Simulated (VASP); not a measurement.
# HfOs (Pm-3m) in VASP: notebook

Runs on HfOs. Level: PBEsol. Tasks: electric field gradients.

Program: VASP 6.6.1. These are calculated values, not measurements. Logs are shortened: lines on timing, memory, paths and dates and some standing lists are left out, and cuts for length are marked.

## Step 1: The cell of the first run

Symmetry: Pm-3m, No. 221, cubic system. The conventional cell has a = 3.282 Å, b = 3.282 Å, c = 3.282 Å, α = 90.00°, β = 90.00°, γ = 90.00°. Hf (site symmetry m-3m) has 8 Os at 2.84 Å and 6 Hf at 3.28 Å within 3.7 Å. Within 3.7 Å of Os (site symmetry m-3m) lie 8 Hf at 2.84 Å and 6 Os at 3.28 Å.

## Step 2: Electric field gradients, PBEsol (17.67 Å³/atom)

INCAR

```
SYSTEM = HfOs
ALGO     = Normal         ! electronic algorithm
EDIFF    = 1E-8           ! SCF threshold, eV
ENCUT    = 520            ! plane-wave cutoff, eV
GGA      = PS             ! functional
ISIF     = 2              ! what is computed and relaxed
ISMEAR   = -1             ! smearing method
LASPH    = .TRUE.         ! aspherical terms in the spheres
LCHARG   = .FALSE.        ! write CHGCAR
LEFG     = .TRUE.       
LREAL    = .FALSE.        ! projectors in reciprocal space
LWAVE    = .FALSE.        ! write WAVECAR
NBANDS   = 16             ! bands
NELM     = 80             ! most SCF steps
PREC     = Accurate       ! precision mode
SIGMA    = 0.05           ! smearing width, eV
```

KPOINTS

```
k-points
0
G
  10 10 10
  0 0 0
```

POSCAR

```
HfOs
1.0
    3.2816233090      0.0000000000      0.0000000000
    0.0000000000      3.2816233090      0.0000000000
    0.0000000000      0.0000000000      3.2816233090
Hf Os
1 1
Direct
    0.0000000000      0.0000000000      0.0000000000
    0.5000000000      0.5000000000      0.5000000000
```

Potentials or basis: VASP PAW PBE potentials, release 64 (Hf_pv, Os).

Command:

```bash
> cat potpaw_PBE.64/Hf_pv/POTCAR potpaw_PBE.64/Os/POTCAR > POTCAR
> mpirun -np 1 vasp_std > vasp.out
```

OUTCAR:

```text
SYSTEM = HfOs
   EDIFF = 1E-8
   ENCUT = 520
   GGA = PS
   ISIF = 2
   ISMEAR = -1
   LASPH = .TRUE.
   LREAL = .FALSE.
   NELM = 80
   PREC = Accurate

 ion  position               nearest neighbor table
   1  0.000  0.000  0.000-   2 2.84   2 2.84   2 2.84   2 2.84   2 2.84   2 2.84   2 2.84   2 2.84

   2  0.500  0.500  0.500-   1 2.84   1 2.84   1 2.84   1 2.84   1 2.84   1 2.84   1 2.84   1 2.84

  LATTYP: Found a simple cubic cell.
 ALAT       =     3.2816233090

  Lattice vectors:

 A1 = (   3.2816233090,   0.0000000000,   0.0000000000)
 A2 = (   0.0000000000,   3.2816233090,   0.0000000000)
 A3 = (   0.0000000000,   0.0000000000,   3.2816233090)

Analysis of symmetry for initial positions (statically):
=====================================================================
 Subroutine PRICEL returns:
 Original cell was already a primitive cell.

 Routine SETGRP: Setting up the symmetry group for a
 simple cubic supercell.

 Subroutine GETGRP returns: Found 48 space group operations
 (whereof 48 operations were pure point group operations)
 out of a pool of 48 trial point group operations.

The static configuration has the point symmetry O_h .

Analysis of symmetry for dynamics (positions and initial velocities):
=====================================================================
 Subroutine PRICEL returns:
 Original cell was already a primitive cell.

 Routine SETGRP: Setting up the symmetry group for a
 simple cubic supercell.

 Subroutine GETGRP returns: Found 48 space group operations
 (whereof 48 operations were pure point group operations)
 out of a pool of 48 trial point group operations.

The dynamic configuration has the point symmetry O_h .

 Subroutine INISYM returns: Found 48 space group operations
 (whereof 48 operations are pure point group operations),
 and found     1 'primitive' translations

----------------------------------------------------------------------------------------

                                     Primitive cell

  volume of cell :      35.3400

  direct lattice vectors                    reciprocal lattice vectors
     3.281623309  0.000000000  0.000000000     0.304727236  0.000000000  0.000000000
     0.000000000  3.281623309  0.000000000     0.000000000  0.304727236  0.000000000
     0.000000000  0.000000000  3.281623309     0.000000000  0.000000000  0.304727236

  length of vectors
     3.281623309  3.281623309  3.281623309     0.304727236  0.304727236  0.304727236

  position of ions in fractional coordinates (direct lattice)
     0.000000000  0.000000000  0.000000000
     0.500000000  0.500000000  0.500000000

  ion indices of the primitive-cell ions
   primitive index   ion index
                 1           1
                 2           2

----------------------------------------------------------------------------------------

 KPOINTS: k-points

Automatic generation of k-mesh.
 Grid dimensions read from file:
 generate k-points for:   10   10   10

 Generating k-lattice:

  Cartesian coordinates                     Fractional coordinates (reciprocal lattice)
     0.030472724  0.000000000  0.000000000     0.100000000  0.000000000  0.000000000
     0.000000000  0.030472724  0.000000000     0.000000000  0.100000000  0.000000000
     0.000000000  0.000000000  0.030472724     0.000000000  0.000000000  0.100000000

  Length of vectors
     0.030472724  0.030472724  0.030472724

  Shift w.r.t. Gamma in fractional coordinates (k-lattice)
     0.000000000  0.000000000  0.000000000

 Subroutine IBZKPT returns following result:
 ===========================================

 Found     56 irreducible k-points:

 Following reciprocal coordinates:
            Coordinates               Weight
  0.000000  0.000000  0.000000      1.000000
  0.100000  0.000000  0.000000      6.000000
  0.200000  0.000000  0.000000      6.000000
  0.300000  0.000000  0.000000      6.000000
  0.400000  0.000000  0.000000      6.000000
  0.500000  0.000000  0.000000      3.000000
[... 16 lines left out ...]
  0.200000  0.100000  0.100000     24.000000
  0.300000  0.100000  0.100000     24.000000
 [... further k-points ...]
   k-points           NKPTS =     56   k-points in BZ     NKDIM =     56   number of bands    NBANDS=     16
   number of dos      NEDOS =    301   number of ions     NIONS =      2
   total plane-waves  NPLWV =  13824
   dimension x,y,z NGX =    24 NGY =   24 NGZ =   24
   dimension x,y,z NGXF=    48 NGYF=   48 NGZF=   48
   ions per type =               1   1
   NGX,Y,Z   is equivalent  to a cutoff of  12.16, 12.16, 12.16 a.u.
   NGXF,Y,Z  is equivalent  to a cutoff of  24.32, 24.32, 24.32 a.u.
 SYSTEM =  HfOs
   PREC   = accura    normal or accurate (medium, high low for compatibility)
   ISTART =      0    job   : 0-new  1-cont  2-samecut
   ICHARG =      2    charge: 1-file 2-atom 10-const
   ISPIN  =      1    spin polarized calculation?
   LNONCOLLINEAR =      F non collinear calculations
   LSORBIT =      F    spin-orbit coupling
   LASPH  =      T    aspherical Exc in radial PAW
   ENCUT  =  520.0 eV  38.22 Ry    6.18 a.u.   6.10  6.10  6.10*2*pi/ulx,y,z
   NELM   =     80;   NELMIN=  2; NELMDL= -5     # of ELM steps
   EDIFF  = 0.1E-07   stopping-criterion for ELM
   LREAL  =      F    real-space projection
   EDIFFG = 0.1E-06   stopping-criterion for IOM
   NSW    =      0    number of steps for IOM
   IBRION =     -1    ionic relax: 0-MD 1-quasi-New 2-CG
   NFREE  =      0    steps in history (QN), initial steepest desc. (CG)
   ISIF   =      2    stress and relaxation
   ISYM   =      2    0-nonsym 1-usesym 2-fastsym
   POTIM  = 0.5000    time-step for ionic-motion
   TEBEG  =    0.0;   TEEND  =   0.0 temperature during run
   PSTRESS=    0.0 pullay stress
   NELECT =      18.0000    total number of electrons
   NUPDOWN=      -1.0000    fix difference up-down
   EMIN   =  10.00;   EMAX   =-10.00  energy-range for DOS
   EFERMI =   0.00;   METHOD = LEGACY
   ISMEAR =    -1;   SIGMA  =   0.05  broadening in eV -4-tet -1-fermi 0-gaus
   EFERMI_NEDOS =   21; number of points for ismear=-14 and -15
   IALGO  =     38    algorithm
   IMIX   =      4    mixing-type and parameters
     AMIX     =   0.40;   BMIX     =  1.00
     AMIX_MAG =   1.60;   BMIX_MAG =  1.00
  volume/ion in A,a.u.               =      17.67       119.24
  Fermi-wavevector in a.u.,A,eV,Ry     =   1.307405  2.470638 23.256559  1.709309
  Thomas-Fermi vector in A             =   2.438142
   LORBIT       =      0    0 simple, 1 ext, 2 COOP (PROOUT), +10 PAW based schemes
   GGA     = PS    functional components
   LHFCALC =     F    Hartree Fock is set to
   AEXX    =    0.0000 exact exchange contribution
   IVDW    =     0    specifies the selected vdW correction
   LEPSILON=     F    determine dielectric tensor
   LRPA    =     F    only Hartree local field effects (RPA)
 non-spin polarized calculation
  energy-cutoff  :      520.00
  volume of cell :       35.34
 maximum number of plane-waves:       968
   NGX = 13   NGY = 13   NGZ = 13

 number of electron      18.0000004 magnetization

 Free energy of the ion-electron system (eV)
  ---------------------------------------------------
  ext. energy  EPLUGINS =         0.00000000
  ---------------------------------------------------
  free energy    TOTEN  =       -24.06331627 eV

  energy without entropy =      -24.05979658  energy(sigma->0) =      -24.06155643

 E-fermi :   6.6038     XC(G=0): -12.6677

 val. band max:        6.5983058077   @ k =   0.4000   0.1000   0.0000
 cond. band min:       6.7092307635   @ k =   0.5000   0.1000   0.1000
 fundamental gap:      0.1109249558
 Fermi energy:         6.6038186639

 k-point     1 :       0.0000    0.0000    0.0000
  band No.  band energies     occupation
      1     -23.8557      2.00000
      2     -23.8557      2.00000
      3     -23.8557      2.00000
      4      -2.2747      2.00000
      5       1.5032      2.00000
      6       1.5032      2.00000
[... 8 lines left out ...]
     15      14.3215      0.00000
     16      14.3215      0.00000
[... 419 lines left out ...]
 k-point    24 :       0.3000    0.1000    0.1000
  band No.  band energies     occupation
      1     -24.0783      2.00000
      2     -23.8739      2.00000
      3     -23.8738      2.00000
      4      -0.1637      2.00000
      5       2.5387      2.00000
      6       2.6827      2.00000
[... 8 lines left out ...]
     15      12.9931      0.00000
     16      17.9514      0.00000

 [... further k-points ...]

------------------------ aborting loop because EDIFF is reached ----------------------------------------

  FORCE on cell =-STRESS in cart. coord.  units (eV):
  Direction    XX          YY          ZZ          XY          YZ          ZX
  --------------------------------------------------------------------------------------
  -------------------------------------------------------------------------------------
  Total       -2.7642525     -2.7642525     -2.7642525      0.0000000      0.0000000     -0.0000000
  in kB     -125.3204993   -125.3204993   -125.3204993      0.0000000      0.0000000     -0.0000000
  external PRESSURE =    -125.3204993 kB  Pullay stress =       0.0000000 kB

 VOLUME and BASIS-vectors are now :
 -----------------------------------------------------------------------------
  energy-cutoff  :      520.00
  volume of cell :       35.34
      direct lattice vectors                 reciprocal lattice vectors
     3.281623309  0.000000000  0.000000000     0.304727236  0.000000000  0.000000000
     0.000000000  3.281623309  0.000000000     0.000000000  0.304727236  0.000000000
     0.000000000  0.000000000  3.281623309     0.000000000  0.000000000  0.304727236

 POSITION                                       TOTAL-FORCE (eV/Angst)
 -----------------------------------------------------------------------------------
      0.00000      0.00000      0.00000         0.000000      0.000000      0.000000
      1.64081      1.64081      1.64081         0.000000      0.000000      0.000000
 -----------------------------------------------------------------------------------
    total drift:                                0.000000      0.000000     -0.000000

  FREE ENERGIE OF THE ION-ELECTRON SYSTEM (eV)
  ---------------------------------------------------
  free  energy   TOTEN  =       -24.0633162746 eV

  energy  without entropy=      -24.0597965760  energy(sigma->0) =      -24.06155643

 Electric field gradients (V/A^2)
---------------------------------------------------------------------
 ion       V_xx      V_yy      V_zz      V_xy      V_xz      V_yz
---------------------------------------------------------------------
   1      -0.000    -0.000     0.000    -0.000     0.000    -0.000
   2      -0.000    -0.000     0.000    -0.000    -0.000    -0.000
---------------------------------------------------------------------

 Electric field gradients after diagonalization (V/A^2)
 (convention: |V_zz| > |V_xx| > |V_yy|)
----------------------------------------------------------------------
 ion       V_xx      V_yy      V_zz     asymmetry (V_yy - V_xx)/ V_zz
----------------------------------------------------------------------
   1      -0.000    -0.000     0.000       0.268
   2      -0.000    -0.000     0.000       0.239
----------------------------------------------------------------------

           NMR quadrupolar parameters

 Cq : quadrupolar parameter    Cq=e*Q*V_zz/h
 eta: asymmetry parameters     (V_yy - V_xx)/ V_zz
 Q  : nuclear electric quadrupole moment in mb (millibarn)
----------------------------------------------------------------------
 ion       Cq(MHz)       eta       Q (mb)
----------------------------------------------------------------------
   1       0.000       0.268       1.000
   2       0.000       0.239       1.000
----------------------------------------------------------------------
```

It took 9.9 s on 1 thread of Intel Xeon 6975P-C (Granite Rapids), shared host; peak memory 0.16 GiB.

What came out:

```yaml
Free_energy: -24.0633 eV
Pressure: -12.5 GPa
Band_gap_on_the_k_mesh: zero (bands 9 and 10 overlap by 1.25 eV)
Largest_electric_field_gradient_by_atom: zero within the noise of the run
```

Levels at points of the mesh, in eV from the Fermi level:
```
           k point  band 5  band 6  band 7  band 8  band 9  band 10  band 11  band 12  band 13  band 14
(0.00, 0.00, 0.00)   -5.10   -5.10   -1.56   -1.56   -1.56     2.36     2.36     5.75     5.75     5.75
(0.50, 0.00, 0.00)   -4.48   -3.45   -1.76   -1.76   -0.87    -0.70     0.88     1.30     1.30     3.96
(0.50, 0.50, 0.00)   -5.43   -3.24   -3.24    0.40    0.55     0.68     0.68     3.11     5.81     6.03
(0.50, 0.50, 0.50)   -3.15   -3.15   -2.00   -2.00   -2.00     0.49     0.49     3.86     6.01     6.01
```

Caveat: the pressure is far from zero, so the cell isn’t at rest at this level; the potentials were made for another functional, which shifts forces and pressure; spin-orbit coupling is left out, which moves the levels of the heavy elements.

## Step 3: Electric field gradients, PBEsol (17.67 Å³/atom)

INCAR

```
ALGO = Normal
EDIFF = 1E-8
ENCUT = 520
GGA = PS
ISIF = 2
ISMEAR = -1
LASPH = T
LCHARG = F
LEFG = T
LREAL = F
LWAVE = F
NBANDS = 16
NELM = 60
PREC = Accurate
SIGMA = 0.05
```

KPOINTS

```
k-points
0
Gamma
  10 10 10
```

POSCAR is that of step 2.

Potentials or basis: VASP PAW PBE potentials, release 64 (Hf_pv, Os).

Command:

```bash
> cat potpaw_PBE.64/Hf_pv/POTCAR potpaw_PBE.64/Os/POTCAR > POTCAR
> mpirun -np 1 vasp_std > vasp.out
```

OUTCAR:

```text
EDIFF = 1E-8
   ENCUT = 520
   GGA = PS
   ISIF = 2
   ISMEAR = -1
   LASPH = T
   LREAL = F
   NELM = 60
   PREC = Accurate

 ion  position               nearest neighbor table
   1  0.000  0.000  0.000-   2 2.84   2 2.84   2 2.84   2 2.84   2 2.84   2 2.84   2 2.84   2 2.84

   2  0.500  0.500  0.500-   1 2.84   1 2.84   1 2.84   1 2.84   1 2.84   1 2.84   1 2.84   1 2.84

  LATTYP: Found a simple cubic cell.
 ALAT       =     3.2816233090

  Lattice vectors:

 A1 = (   3.2816233090,   0.0000000000,   0.0000000000)
 A2 = (   0.0000000000,   3.2816233090,   0.0000000000)
 A3 = (   0.0000000000,   0.0000000000,   3.2816233090)

Analysis of symmetry for initial positions (statically):
=====================================================================
 Subroutine PRICEL returns:
 Original cell was already a primitive cell.

 Routine SETGRP: Setting up the symmetry group for a
 simple cubic supercell.

 Subroutine GETGRP returns: Found 48 space group operations
 (whereof 48 operations were pure point group operations)
[... 643 lines left out ...]
     3.281623309  0.000000000  0.000000000     0.304727236  0.000000000  0.000000000
     0.000000000  3.281623309  0.000000000     0.000000000  0.304727236  0.000000000
     0.000000000  0.000000000  3.281623309     0.000000000  0.000000000  0.304727236

 POSITION                                       TOTAL-FORCE (eV/Angst)
 -----------------------------------------------------------------------------------
      0.00000      0.00000      0.00000         0.000000      0.000000      0.000000
      1.64081      1.64081      1.64081         0.000000      0.000000      0.000000
 -----------------------------------------------------------------------------------
    total drift:                                0.000000      0.000000     -0.000000

  FREE ENERGIE OF THE ION-ELECTRON SYSTEM (eV)
  ---------------------------------------------------
  free  energy   TOTEN  =       -24.0633162746 eV

  energy  without entropy=      -24.0597965760  energy(sigma->0) =      -24.06155643

 Electric field gradients (V/A^2)
---------------------------------------------------------------------
 ion       V_xx      V_yy      V_zz      V_xy      V_xz      V_yz
---------------------------------------------------------------------
   1      -0.000    -0.000     0.000    -0.000     0.000    -0.000
   2      -0.000    -0.000     0.000    -0.000    -0.000    -0.000
---------------------------------------------------------------------

 Electric field gradients after diagonalization (V/A^2)
 (convention: |V_zz| > |V_xx| > |V_yy|)
----------------------------------------------------------------------
 ion       V_xx      V_yy      V_zz     asymmetry (V_yy - V_xx)/ V_zz
----------------------------------------------------------------------
   1      -0.000    -0.000     0.000       0.268
   2      -0.000    -0.000     0.000       0.239
----------------------------------------------------------------------

           NMR quadrupolar parameters

 Cq : quadrupolar parameter    Cq=e*Q*V_zz/h
 eta: asymmetry parameters     (V_yy - V_xx)/ V_zz
 Q  : nuclear electric quadrupole moment in mb (millibarn)
----------------------------------------------------------------------
 ion       Cq(MHz)       eta       Q (mb)
----------------------------------------------------------------------
   1       0.000       0.268       1.000
   2       0.000       0.239       1.000
----------------------------------------------------------------------
```

stdout:

```text
POSCAR found type information on POSCAR HfOs
 POSCAR found :  2 types and       2 ions
 scaLAPACK will be used
 -----------------------------------------------------------------------------
|                                                                             |
|                                                                             |
|     You enforced a specific xc type in the INCAR file but a different       |
|     I HOPE YOU KNOW WHAT YOU ARE DOING!                                     |
|                                                                             |
 -----------------------------------------------------------------------------

 LDA part: xc-table for (Slater+PW92), standard interpolation
 POSCAR, INCAR and KPOINTS ok, starting setup
 FFT: planning ... GRIDC
 FFT: planning ... GRID_SOFT
 FFT: planning ... GRID
 WAVECAR not read
 entering main loop
ion   1

ion   2
```

Wall time 9.9 s (1 thread of Intel Xeon 6975P-C (Granite Rapids), shared host); peak memory 0.16 GiB.

Results:

- Free energy: -24.0633 eV
- Pressure: -12.5 GPa
- Band gap on the k mesh: zero (bands 9 and 10 overlap by 1.25 eV)
- Largest electric field gradient by atom: zero within the noise of the run

Levels at points of the mesh, in eV from the Fermi level:
```csv
k point,band 7,band 8,band 9,band 10,band 11,band 12
"(0.00, 0.00, 0.00)",-1.56,-1.56,-1.56,2.36,2.36,5.75
"(0.50, 0.00, 0.00)",-1.76,-1.76,-0.87,-0.70,0.88,1.30
"(0.50, 0.50, 0.00)",-3.24,0.40,0.55,0.68,0.68,3.11
"(0.50, 0.50, 0.50)",-2.00,-2.00,-2.00,0.49,0.49,3.86
```

Caveat: the pressure is far from zero, so the cell isn’t at rest at this level; the potentials were made for another functional, which shifts forces and pressure; spin-orbit coupling is left out, which moves the levels of the heavy elements.

[end of part 1 of 2]
